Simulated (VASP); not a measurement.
# La2NiO4 (I4/mmm) in VASP: single point with r2SCAN

Aim: the single point of La2NiO4 with r2SCAN.

Program: VASP 6.6.1. These are calculated values, not measurements. Logs are shortened: lines on timing, memory, paths and dates and some standing lists are left out, and cuts for length are marked.

### 1 The cell of the first run

It takes space group I4/mmm (No. 139, tetragonal). Conventional cell: a = 3.860 Å, b = 3.860 Å, c = 12.631 Å, α = 90.00°, β = 90.00°, γ = 90.00°. Within 3.1 Å of La (site symmetry 4mm) lie 9 O at 2.31 to 2.78 Å. Ni (site symmetry 4/mmm) has 6 O at 1.93 to 2.27 Å within 2.6 Å. O (site symmetry mmm) has 2 Ni at 1.93 Å and 4 La at 2.60 Å within 2.6 Å. Within 3.0 Å of O (site symmetry 4mm) lie 1 Ni at 2.27 Å and 5 La at 2.31 to 2.78 Å and 4 O at 2.98 Å.

### 2 Single point, r2SCAN

File POSCAR:

```
La2NiO4
1.0
   -1.9301232000      1.9301232000      6.3157256200
    1.9301232000     -1.9301232000      6.3157256200
    1.9301232000      1.9301232000     -6.3157256200
La Ni O
2 1 4
Direct
    0.3625000000      0.3625000000      0.0000000000
    0.6375000000      0.6375000000      0.0000000000
    0.0000000000      0.0000000000      0.0000000000
    0.5000000000      0.0000000000      0.5000000000
    0.0000000000      0.5000000000      0.5000000000
    0.1797000000      0.1797000000      0.0000000000
    0.8203000000      0.8203000000      0.0000000000
```

File INCAR.step1:

```
SYSTEM = La2NiO4
PREC     = Accurate       ! precision mode
ENCUT    = 520            ! plane-wave cutoff, eV
ISMEAR   = -1             ! smearing method
SIGMA    = 0.1            ! smearing width, eV
LREAL    = .FALSE.        ! projectors in reciprocal space
LASPH    = .TRUE.         ! aspherical terms in the spheres
NELM     = 60             ! most SCF steps
NBANDS   = 37             ! bands
GGA      = PE             ! functional
ALGO     = Normal         ! electronic algorithm
EDIFF    = 1E-4           ! SCF threshold, eV
LWAVE    = .TRUE.         ! write WAVECAR
LCHARG   = .FALSE.        ! write CHGCAR
```

File INCAR.step2:

```
SYSTEM = La2NiO4
PREC     = Accurate       ! precision mode
ENCUT    = 520            ! plane-wave cutoff, eV
EDIFF    = 1E-6           ! SCF threshold, eV
ISMEAR   = -1             ! smearing method
SIGMA    = 0.1            ! smearing width, eV
LREAL    = .FALSE.        ! projectors in reciprocal space
LASPH    = .TRUE.         ! aspherical terms in the spheres
NELM     = 60             ! most SCF steps
ALGO     = Normal         ! electronic algorithm
ISIF     = 2              ! what is computed and relaxed
LWAVE    = .FALSE.        ! write WAVECAR
LCHARG   = .FALSE.        ! write CHGCAR
METAGGA  = R2SCAN         ! meta-GGA
LMIXTAU  = .TRUE.       
NBANDS   = 37             ! bands
ISTART   = 1
```

File KPOINTS:

```
Automatic mesh
0
G
  7 7 7
  0 0 0
```

Potentials or basis: VASP PAW PBE potentials, release 64 (La, Ni, O).

The run is started by

```console
> cat potpaw_PBE.64/La/POTCAR potpaw_PBE.64/Ni/POTCAR potpaw_PBE.64/O/POTCAR > POTCAR
> cp INCAR.step1 INCAR
> mpirun -np 1 vasp_std > vasp.out
> cp INCAR.step2 INCAR
> mpirun -np 1 vasp_std > vasp.out
```

OUTCAR:

```text
SYSTEM = La2NiO4
   PREC = Accurate
   ENCUT = 520
   EDIFF = 1E-6
   ISMEAR = -1
   LREAL = .FALSE.
   LASPH = .TRUE.
   NELM = 60
   ISIF = 2
   METAGGA = R2SCAN
   ISTART = 1

 ion  position               nearest neighbor table
   1  0.362  0.362  0.000-   6 2.31   4 2.60   5 2.60   4 2.60   5 2.60   7 2.78   7 2.78   7 2.78
                             7 2.78   3 3.24   3 3.24   3 3.24   3 3.24   2 3.47
   2  0.638  0.638  0.000-   7 2.31   5 2.60   4 2.60   4 2.60   5 2.60   6 2.78   6 2.78   6 2.78
                             6 2.78   3 3.24   3 3.24   3 3.24   3 3.24   1 3.47
   3  0.000  0.000  0.000-   4 1.93   5 1.93   5 1.93   4 1.93   6 2.27   7 2.27   1 3.24   2 3.24
                             2 3.24   1 3.24   2 3.24   1 3.24   2 3.24   1 3.24
   4  0.500  0.000  0.500-   3 1.93   3 1.93   2 2.60   1 2.60   1 2.60   2 2.60
   5  0.000  0.500  0.500-   3 1.93   3 1.93   2 2.60   1 2.60   2 2.60   1 2.60
   6  0.180  0.180  0.000-   3 2.27   1 2.31   2 2.78   2 2.78   2 2.78   2 2.78
   7  0.820  0.820  0.000-   3 2.27   2 2.31   1 2.78   1 2.78   1 2.78   1 2.78

  LATTYP: Found a body centered tetragonal cell.
 ALAT       =     3.8602464000
 C/A-ratio  =     3.2721878168

  Lattice vectors:

 A1 = (  -1.9301232000,   1.9301232000,   6.3157256200)
 A2 = (   1.9301232000,  -1.9301232000,   6.3157256200)
 A3 = (   1.9301232000,   1.9301232000,  -6.3157256200)

Analysis of symmetry for initial positions (statically):
=====================================================================
 Subroutine PRICEL returns:
 Original cell was already a primitive cell.

 Routine SETGRP: Setting up the symmetry group for a
 body centered tetragonal supercell.

 Subroutine GETGRP returns: Found 16 space group operations
 (whereof 16 operations were pure point group operations)
 out of a pool of 16 trial point group operations.

The static configuration has the point symmetry D_4h.

Analysis of symmetry for dynamics (positions and initial velocities):
=====================================================================
 Subroutine PRICEL returns:
 Original cell was already a primitive cell.

 Routine SETGRP: Setting up the symmetry group for a
 body centered tetragonal supercell.

 Subroutine GETGRP returns: Found 16 space group operations
 (whereof 16 operations were pure point group operations)
 out of a pool of 16 trial point group operations.

The dynamic configuration has the point symmetry D_4h.

 Subroutine INISYM returns: Found 16 space group operations
 (whereof 16 operations are pure point group operations),
 and found     1 'primitive' translations

[... 112 lines left out ...]
   POTIM  = 0.5000    time-step for ionic-motion
   TEBEG  =    0.0;   TEEND  =   0.0 temperature during run
   PSTRESS=    0.0 pullay stress
   NELECT =      56.0000    total number of electrons
   NUPDOWN=      -1.0000    fix difference up-down
   EMIN   =  10.00;   EMAX   =-10.00  energy-range for DOS
   EFERMI =   0.00;   METHOD = LEGACY
   ISMEAR =    -1;   SIGMA  =   0.10  broadening in eV -4-tet -1-fermi 0-gaus
   EFERMI_NEDOS =   21; number of points for ismear=-14 and -15
   IALGO  =     38    algorithm
   IMIX   =      4    mixing-type and parameters
     AMIX     =   0.40;   BMIX     =  1.00
     AMIX_MAG =   1.60;   BMIX_MAG =  1.00
  volume/ion in A,a.u.               =      13.44        90.73
  Fermi-wavevector in a.u.,A,eV,Ry     =   1.376955  2.602068 25.796714  1.896005
  Thomas-Fermi vector in A             =   2.502152
   LORBIT       =      0    0 simple, 1 ext, 2 COOP (PROOUT), +10 PAW based schemes
   METAGGA = R2SCAN    functional components
   LHFCALC =     F    Hartree Fock is set to
   AEXX    =    0.0000 exact exchange contribution
   IVDW    =     0    specifies the selected vdW correction
   LEPSILON=     F    determine dielectric tensor
   LRPA    =     F    only Hartree local field effects (RPA)
 non-spin polarized calculation
  energy-cutoff  :      520.00
  volume of cell :       94.11
 maximum number of plane-waves:      2558
 NGX is ok and might be reduce to    54
   NGX = 25   NGY = 25   NGZ = 25

 number of electron      56.0000002 magnetization

 Free energy of the ion-electron system (eV)
  ---------------------------------------------------
  ext. energy  EPLUGINS =         0.00000000
  ---------------------------------------------------
  free energy    TOTEN  =      -115.54480624 eV

  energy without entropy =     -115.47173760  energy(sigma->0) =     -115.50827192

 E-fermi :   9.2388     XC(G=0): -11.9506

 val. band max:        9.2069037117   @ k =   0.2857   0.1429   0.1429
 cond. band min:       9.2446601628   @ k =   0.4286   0.2857  -0.0000
 fundamental gap:      0.0377564511
 Fermi energy:         9.2388000613

 k-point     1 :       0.0000    0.0000    0.0000
  band No.  band energies     occupation
      1     -24.5952      2.00000
      2     -24.3727      2.00000
      3     -12.3267      2.00000
      4     -10.7279      2.00000
      5     -10.6482      2.00000
      6     -10.4343      2.00000
[... 949 lines left out ...]
     36      12.0306      0.00000
     37      12.1054      0.00000

 [... further k-points ...]

------------------------ aborting loop because EDIFF is reached ----------------------------------------

  FORCE on cell =-STRESS in cart. coord.  units (eV):
  Direction    XX          YY          ZZ          XY          YZ          ZX
  --------------------------------------------------------------------------------------
  -------------------------------------------------------------------------------------
  Total       -2.7665723     -2.7665723      0.7870490      0.0000000      0.0000000      0.0000000
  in kB      -47.0976568    -47.0976568     13.3985880      0.0000000      0.0000000      0.0000000
  external PRESSURE =     -26.9322419 kB  Pullay stress =       0.0000000 kB

 VOLUME and BASIS-vectors are now :
 -----------------------------------------------------------------------------
  energy-cutoff  :      520.00
  volume of cell :       94.11
      direct lattice vectors                 reciprocal lattice vectors
    -1.930123200  1.930123200  6.315725620     0.000000000  0.259050821  0.079167467
     1.930123200 -1.930123200  6.315725620     0.259050821  0.000000000  0.079167467
     1.930123200  1.930123200 -6.315725620     0.259050821  0.259050821  0.000000000

 POSITION                                       TOTAL-FORCE (eV/Angst)
 -----------------------------------------------------------------------------------
      0.00000      0.00000      4.57890         0.000000      0.000000      0.247915
      0.00000      0.00000      8.05255         0.000000      0.000000     -0.247915
      0.00000      0.00000      0.00000        -0.000000     -0.000000     -0.000000
      0.00000      1.93012      0.00000        -0.000000     -0.000000     -0.000000
      1.93012      0.00000      0.00000        -0.000000     -0.000000     -0.000000
      0.00000      0.00000      2.26987        -0.000000     -0.000000      0.082347
      0.00000      0.00000     10.36158        -0.000000     -0.000000     -0.082347
 -----------------------------------------------------------------------------------
    total drift:                               -0.000000     -0.000000      0.000000

  FREE ENERGIE OF THE ION-ELECTRON SYSTEM (eV)
  ---------------------------------------------------
  free  energy   TOTEN  =      -115.5448062428 eV

  energy  without entropy=     -115.4717376021  energy(sigma->0) =     -115.50827192
```

OSZICAR.step1:

```text
N       E                     dE             d eps       ncg     rms          rms(c)
DAV:   1     0.660713597162E+03    0.66071E+03   -0.22363E+04  3200   0.241E+03
DAV:   2     0.138891284710E+03   -0.52182E+03   -0.48499E+03  3448   0.408E+02
DAV:   3    -0.304749655799E+02   -0.16937E+03   -0.16377E+03  4504   0.227E+02
DAV:   4    -0.596256660045E+02   -0.29151E+02   -0.28151E+02  5207   0.899E+01
DAV:   5    -0.620488583103E+02   -0.24232E+01   -0.23637E+01  5504   0.284E+01    0.270E+01
DAV:   6    -0.709464106682E+02   -0.88976E+01   -0.31984E+02  4224   0.136E+02    0.610E+01
DAV:   7    -0.567407574259E+02    0.14206E+02   -0.51636E+01  4242   0.889E+01    0.181E+01
DAV:   8    -0.527830586480E+02    0.39577E+01   -0.14646E+01  4048   0.720E+01    0.518E+00
DAV:   9    -0.532886796154E+02   -0.50562E+00   -0.69786E+00  5152   0.157E+01    0.357E+00
DAV:  10    -0.532733993550E+02    0.15280E-01   -0.97689E-01  5392   0.732E+00    0.149E+00
DAV:  11    -0.532747646975E+02   -0.13653E-02   -0.11221E-01  4736   0.223E+00    0.120E+00
DAV:  12    -0.532746407556E+02    0.12394E-03   -0.12939E-01  5144   0.215E+00    0.657E-01
DAV:  13    -0.532727629596E+02    0.18778E-02   -0.15841E-02  5224   0.114E+00    0.268E-01
DAV:  14    -0.532726559060E+02    0.10705E-03   -0.69996E-03  5168   0.489E-01    0.113E-01
DAV:  15    -0.532727650942E+02   -0.10919E-03   -0.82942E-04  4744   0.231E-01    0.747E-02
DAV:  16    -0.532727380542E+02    0.27040E-04   -0.10333E-04  2656   0.152E-01
   1 F= -.53272738E+02 E0= -.53235055E+02  d E =-.753652E-01
```

Wall time 40 min (1 thread of AMD EPYC 7R13 (Zen 3), shared host); peak memory 0.47 GiB.

Results:

* Free energy: -115.5448 eV
* Pressure: -2.7 GPa
* Largest force: 0.248 eV/Å
* Band gap on the k mesh: zero (bands 28 and 29 overlap by 0.71 eV)

Forces in eV/Å, atoms in the order of the input:
```
La   0.000  0.000  0.248
La   0.000  0.000 -0.248
Ni   0.000  0.000  0.000
O    0.000  0.000  0.000
O    0.000  0.000  0.000
O    0.000  0.000  0.082
O    0.000  0.000 -0.082
```

Caveat: the PAW data sets were made with another functional, which shifts forces and pressure a little; spin-orbit coupling is left out, which moves the levels of the heavy elements; the run has no spin polarisation; semilocal functionals often make such compounds metallic where correlation or magnetic order opens a gap, which also shifts bond lengths.
